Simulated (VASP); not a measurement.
# InAg (Pm-3m) in VASP: a series of runs

Aim: see how the results for InAg move with the level of theory and the settings. Levels: LDA, BLYP, PBEsol. Tasks: single point.

All numbers are computed with VASP 6.6.1; they aren't measurements. Logs are shortened: lines on timing, memory, paths and dates and some standing lists are left out, and cuts for length are marked.

## Step 1: The cell of the first run

The structure is cubic, space group Pm-3m (No. 221). Conventional cell: a = 3.465 Å, b = 3.465 Å, c = 3.465 Å, α = 90.00°, β = 90.00°, γ = 90.00°. Within 4.0 Å of In (site symmetry m-3m) lie 8 Ag at 3.00 Å and 6 In at 3.46 Å. Within 4.0 Å of Ag (site symmetry m-3m) lie 8 In at 3.00 Å and 6 Ag at 3.46 Å.

## Step 2: Single point, LDA

INCAR

```
SYSTEM = InAg
  ALGO = Normal
  EDIFF = 1E-6
  ENCUT = 500
  GGA = CA
  GGA_COMPAT = .FALSE.
  ISIF = 2
  ISMEAR = -1
  LASPH = .TRUE.
  LCHARG = .TRUE.
  LELF = .TRUE.
  LREAL = .FALSE.
  LVHAR = .TRUE.
  LWAVE = .FALSE.
  NBANDS = 19
  NELM = 120
  PREC = Accurate
  SIGMA = 0.01
```

KPOINTS

```
k-points
0
G
  4 4 4
  0 0 0
```

POSCAR

```
InAg
1.0
    3.4647890000      0.0000000000      0.0000000000
    0.0000000000      3.4647890000      0.0000000000
    0.0000000000      0.0000000000      3.4647890000
In Ag
1 1
Direct
    0.5000000000      0.5000000000      0.5000000000
    0.0000000000      0.0000000000      0.0000000000
```

Potentials or basis: VASP PAW LDA potentials, release 64 (In_d, Ag).

Launch:

```
$ cat potpaw_LDA.64/In_d/POTCAR potpaw_LDA.64/Ag/POTCAR > POTCAR
$ mpirun -np 1 vasp_std > vasp.out
```

OUTCAR:

```text
SYSTEM = InAg
   EDIFF = 1E-6
   ENCUT = 500
   GGA = CA
   ISIF = 2
   ISMEAR = -1
   LASPH = .TRUE.
   LREAL = .FALSE.
   NELM = 120
   PREC = Accurate

 ion  position               nearest neighbor table
   1  0.500  0.500  0.500-   2 3.00   2 3.00   2 3.00   2 3.00   2 3.00   2 3.00   2 3.00   2 3.00

   2  0.000  0.000  0.000-   1 3.00   1 3.00   1 3.00   1 3.00   1 3.00   1 3.00   1 3.00   1 3.00

  LATTYP: Found a simple cubic cell.
 ALAT       =     3.4647890000

  Lattice vectors:

 A1 = (   3.4647890000,   0.0000000000,   0.0000000000)
 A2 = (   0.0000000000,   3.4647890000,   0.0000000000)
 A3 = (   0.0000000000,   0.0000000000,   3.4647890000)

Analysis of symmetry for initial positions (statically):
=====================================================================
 Subroutine PRICEL returns:
 Original cell was already a primitive cell.

 Routine SETGRP: Setting up the symmetry group for a
 simple cubic supercell.

 Subroutine GETGRP returns: Found 48 space group operations
 (whereof 48 operations were pure point group operations)
 out of a pool of 48 trial point group operations.

The static configuration has the point symmetry O_h .

Analysis of symmetry for dynamics (positions and initial velocities):
=====================================================================
 Subroutine PRICEL returns:
 Original cell was already a primitive cell.

 Routine SETGRP: Setting up the symmetry group for a
 simple cubic supercell.

 Subroutine GETGRP returns: Found 48 space group operations
 (whereof 48 operations were pure point group operations)
 out of a pool of 48 trial point group operations.

The dynamic configuration has the point symmetry O_h .

 Subroutine INISYM returns: Found 48 space group operations
 (whereof 48 operations are pure point group operations),
 and found     1 'primitive' translations

----------------------------------------------------------------------------------------

                                     Primitive cell

  volume of cell :      41.5940

  direct lattice vectors                    reciprocal lattice vectors
     3.464789000  0.000000000  0.000000000     0.288617864  0.000000000  0.000000000
     0.000000000  3.464789000  0.000000000     0.000000000  0.288617864  0.000000000
     0.000000000  0.000000000  3.464789000     0.000000000  0.000000000  0.288617864

  length of vectors
     3.464789000  3.464789000  3.464789000     0.288617864  0.288617864  0.288617864

  position of ions in fractional coordinates (direct lattice)
     0.500000000  0.500000000  0.500000000
     0.000000000  0.000000000  0.000000000

  ion indices of the primitive-cell ions
   primitive index   ion index
                 1           1
                 2           2

----------------------------------------------------------------------------------------

 KPOINTS: k-points

Automatic generation of k-mesh.
 Grid dimensions read from file:
 generate k-points for:    4    4    4

 Generating k-lattice:

  Cartesian coordinates                     Fractional coordinates (reciprocal lattice)
     0.072154466  0.000000000  0.000000000     0.250000000  0.000000000  0.000000000
     0.000000000  0.072154466  0.000000000     0.000000000  0.250000000  0.000000000
     0.000000000  0.000000000  0.072154466     0.000000000  0.000000000  0.250000000

  Length of vectors
     0.072154466  0.072154466  0.072154466

  Shift w.r.t. Gamma in fractional coordinates (k-lattice)
     0.000000000  0.000000000  0.000000000

 Subroutine IBZKPT returns following result:
 ===========================================

 Found     10 irreducible k-points:

 Following reciprocal coordinates:
            Coordinates               Weight
  0.000000  0.000000  0.000000      1.000000
  0.250000  0.000000  0.000000      6.000000
  0.500000  0.000000  0.000000      3.000000
  0.250000  0.250000  0.000000     12.000000
  0.500000  0.250000  0.000000     12.000000
  0.500000  0.500000  0.000000      3.000000
  0.250000  0.250000  0.250000      8.000000
  0.500000  0.250000  0.250000     12.000000
  0.500000  0.500000  0.250000      6.000000
  0.500000  0.500000  0.500000      1.000000
   k-points           NKPTS =     10   k-points in BZ     NKDIM =     10   number of bands    NBANDS=     19
   number of dos      NEDOS =    301   number of ions     NIONS =      2
   total plane-waves  NPLWV =  21952
   dimension x,y,z NGX =    28 NGY =   28 NGZ =   28
   dimension x,y,z NGXF=    56 NGYF=   56 NGZF=   56
   ions per type =               1   1
   NGX,Y,Z   is equivalent  to a cutoff of  13.43, 13.43, 13.43 a.u.
   NGXF,Y,Z  is equivalent  to a cutoff of  26.87, 26.87, 26.87 a.u.
 SYSTEM =  InAg
   PREC   = accura    normal or accurate (medium, high low for compatibility)
   ISTART =      0    job   : 0-new  1-cont  2-samecut
   ICHARG =      2    charge: 1-file 2-atom 10-const
   ISPIN  =      1    spin polarized calculation?
   LNONCOLLINEAR =      F non collinear calculations
   LSORBIT =      F    spin-orbit coupling
   LASPH  =      T    aspherical Exc in radial PAW
   ENCUT  =  500.0 eV  36.75 Ry    6.06 a.u.   6.32  6.32  6.32*2*pi/ulx,y,z
   NELM   =    120;   NELMIN=  2; NELMDL= -5     # of ELM steps
   EDIFF  = 0.1E-05   stopping-criterion for ELM
   LREAL  =      F    real-space projection
   EDIFFG = 0.1E-04   stopping-criterion for IOM
   NSW    =      0    number of steps for IOM
   IBRION =     -1    ionic relax: 0-MD 1-quasi-New 2-CG
   NFREE  =      0    steps in history (QN), initial steepest desc. (CG)
   ISIF   =      2    stress and relaxation
   ISYM   =      2    0-nonsym 1-usesym 2-fastsym
   POTIM  = 0.5000    time-step for ionic-motion
   TEBEG  =    0.0;   TEEND  =   0.0 temperature during run
   PSTRESS=    0.0 pullay stress
   NELECT =      24.0000    total number of electrons
   NUPDOWN=      -1.0000    fix difference up-down
   EMIN   =  10.00;   EMAX   =-10.00  energy-range for DOS
   EFERMI =   0.00;   METHOD = LEGACY
   ISMEAR =    -1;   SIGMA  =   0.01  broadening in eV -4-tet -1-fermi 0-gaus
   EFERMI_NEDOS =   21; number of points for ismear=-14 and -15
   IALGO  =     38    algorithm
   IMIX   =      4    mixing-type and parameters
     AMIX     =   0.40;   BMIX     =  1.00
     AMIX_MAG =   1.60;   BMIX_MAG =  1.00
  volume/ion in A,a.u.               =      20.80       140.34
  Fermi-wavevector in a.u.,A,eV,Ry     =   1.362914  2.575534 25.273292  1.857535
  Thomas-Fermi vector in A             =   2.489362
   LORBIT       =      0    0 simple, 1 ext, 2 COOP (PROOUT), +10 PAW based schemes
   GGA     = CA    functional components
   LHFCALC =     F    Hartree Fock is set to
   AEXX    =    0.0000 exact exchange contribution
   IVDW    =     0    specifies the selected vdW correction
   LEPSILON=     F    determine dielectric tensor
   LRPA    =     F    only Hartree local field effects (RPA)
 non-spin polarized calculation
  energy-cutoff  :      500.00
  volume of cell :       41.59
 maximum number of plane-waves:      1074
 NGX is ok and might be reduce to    28
   NGX = 13   NGY = 13   NGZ = 13

 number of electron      24.0000007 magnetization

 Free energy of the ion-electron system (eV)
  ---------------------------------------------------
  ext. energy  EPLUGINS =         0.00000000
  ---------------------------------------------------
  free energy    TOTEN  =        -6.71351745 eV

  energy without entropy =       -6.71242916  energy(sigma->0) =       -6.71297331

 E-fermi :   8.4698     XC(G=0): -11.5877

 val. band max:        8.2483162641   @ k =   0.2500   0.2500   0.0000
 cond. band min:       8.4939221711   @ k =   0.2500   0.2500   0.0000
 fundamental gap:      0.2456059070
 Fermi energy:         8.4698418654

 k-point     1 :       0.0000    0.0000    0.0000
  band No.  band energies     occupation
      1      -6.4426      2.00000
      2      -6.4426      2.00000
      3      -6.1951      2.00000
      4      -6.1951      2.00000
      5      -6.1951      2.00000
      6      -1.2217      2.00000
[... 11 lines left out ...]
     18      23.3071      0.00000
     19      23.3071      0.00000

 k-point     2 :       0.2500    0.0000    0.0000
  band No.  band energies     occupation
      1      -6.4266      2.00000
      2      -6.3288      2.00000
      3      -6.2310      2.00000
      4      -6.2310      2.00000
      5      -6.1854      2.00000
      6      -0.3719      2.00000
[... 11 lines left out ...]
     18      20.6805      0.00000
     19      20.7799      0.00000

 k-point     3 :       0.5000    0.0000    0.0000
  band No.  band energies     occupation
      1      -6.4105      2.00000
      2      -6.2665      2.00000
      3      -6.2665      2.00000
      4      -6.2158      2.00000
      5      -6.1755      2.00000
      6       1.7451      2.00000
[... 11 lines left out ...]
     18      17.2117      0.00000
     19      17.4119      0.00000

 k-point     4 :       0.2500    0.2500    0.0000
  band No.  band energies     occupation
      1      -6.3712      2.00000
      2      -6.2889      2.00000
      3      -6.2566      2.00000
      4      -6.2376      2.00000
      5      -6.2221      2.00000
      6       0.3899      2.00000
[... 11 lines left out ...]
     18      20.3113      0.00000
     19      21.6108      0.00000

 k-point     5 :       0.5000    0.2500    0.0000
  band No.  band energies     occupation
      1      -6.3492      2.00000
      2      -6.3454      2.00000
      3      -6.2737      2.00000
      4      -6.2288      2.00000
      5      -6.1509      2.00000
      6       1.6115      2.00000
[... 11 lines left out ...]
     18      18.4550      0.00000
     19      22.4087      0.00000

 k-point     6 :       0.5000    0.5000    0.0000
  band No.  band energies     occupation
      1      -6.4208      2.00000
      2      -6.3181      2.00000
      3      -6.2810      2.00000
      4      -6.2810      2.00000
      5      -6.0557      2.00000
      6       1.5560      2.00000
[... 11 lines left out ...]
     18      19.2166      0.00000
     19      21.6742      0.00000

 k-point     7 :       0.2500    0.2500    0.2500
  band No.  band energies     occupation
      1      -6.2907      2.00000
      2      -6.2812      2.00000
      3      -6.2812      2.00000
      4      -6.2482      2.00000
      5      -6.2482      2.00000
      6       0.9881      2.00000
[... 11 lines left out ...]
     18      20.9830      0.00000
     19      22.1697      0.00000

 k-point     8 :       0.5000    0.2500    0.2500
  band No.  band energies     occupation
      1      -6.3501      2.00000
      2      -6.3222      2.00000
      3      -6.2786      2.00000
      4      -6.2419      2.00000
      5      -6.1276      2.00000
      6       1.8025      2.00000
[... 11 lines left out ...]
     18      18.9237      0.00000
     19      23.4393      0.00000

 k-point     9 :       0.5000    0.5000    0.2500
  band No.  band energies     occupation
      1      -6.3968      2.00000
      2      -6.3274      2.00000
      3      -6.3274      2.00000
      4      -6.1852      2.00000
      5      -6.0531      2.00000
      6       1.9076      2.00000
[... 11 lines left out ...]
     18      15.2632      0.00000
     19      26.3365      0.00000

 k-point    10 :       0.5000    0.5000    0.5000
  band No.  band energies     occupation
      1      -6.3732      2.00000
      2      -6.3732      2.00000
      3      -6.3732      2.00000
      4      -6.0505      2.00000
      5      -6.0505      2.00000
      6       2.3577      2.00000
[... 11 lines left out ...]
     18      11.2843      0.00000
     19      31.2804      0.00000

------------------------ aborting loop because EDIFF is reached ----------------------------------------

  FORCE on cell =-STRESS in cart. coord.  units (eV):
  Direction    XX          YY          ZZ          XY          YZ          ZX
  --------------------------------------------------------------------------------------
  -------------------------------------------------------------------------------------
  Total       -1.8167725     -1.8167725     -1.8167725     -0.0000000      0.0000000     -0.0000000
  in kB      -69.9810968    -69.9810968    -69.9810968     -0.0000000      0.0000000     -0.0000000
  external PRESSURE =     -69.9810968 kB  Pullay stress =       0.0000000 kB

 VOLUME and BASIS-vectors are now :
 -----------------------------------------------------------------------------
  energy-cutoff  :      500.00
  volume of cell :       41.59
      direct lattice vectors                 reciprocal lattice vectors
     3.464789000  0.000000000  0.000000000     0.288617864  0.000000000  0.000000000
     0.000000000  3.464789000  0.000000000     0.000000000  0.288617864  0.000000000
     0.000000000  0.000000000  3.464789000     0.000000000  0.000000000  0.288617864

 POSITION                                       TOTAL-FORCE (eV/Angst)
 -----------------------------------------------------------------------------------
      1.73239      1.73239      1.73239         0.000000      0.000000      0.000000
      0.00000      0.00000      0.00000         0.000000      0.000000      0.000000
 -----------------------------------------------------------------------------------
    total drift:                                0.000000      0.000000      0.000000

  FREE ENERGIE OF THE ION-ELECTRON SYSTEM (eV)
  ---------------------------------------------------
  free  energy   TOTEN  =        -6.7135174516 eV

  energy  without entropy=       -6.7124291620  energy(sigma->0) =       -6.71297331
```

It took 6.5 s on 1 thread of Intel Xeon Platinum 8488C (Sapphire Rapids), shared host; peak memory 0.13 GiB.

Results:

```
Free energy            : -6.7135 eV
Pressure               : -7.0 GPa
Band gap on the k mesh : zero (bands 12 and 13 overlap by 4.37 eV)
```

Levels at points of the mesh, in eV from the Fermi level:
```csv
k point,band 9,band 10,band 11,band 12,band 13,band 14,band 15,band 16
"(0.00, 0.00, 0.00)",-4.88,-4.88,-4.88,2.93,2.93,2.93,5.79,8.26
"(0.50, 0.00, 0.00)",-5.35,-5.35,-4.91,-3.70,6.98,6.98,8.34,8.34
"(0.50, 0.50, 0.00)",-5.09,-4.55,-2.65,-2.65,-1.44,0.06,7.54,9.80
"(0.50, 0.50, 0.50)",-4.53,-4.53,-1.47,2.12,2.12,2.12,2.39,2.39
```

Caveat: the k points lie up to 0.45 Å⁻¹ apart, too coarse for converged energies and pressures of a metal; spin-orbit coupling is left out, which moves the levels of the heavy elements.

(Continued in part 2 of 2.)

The gap in the log of VASP goes by the Fermi energy; the results here count the filled bands.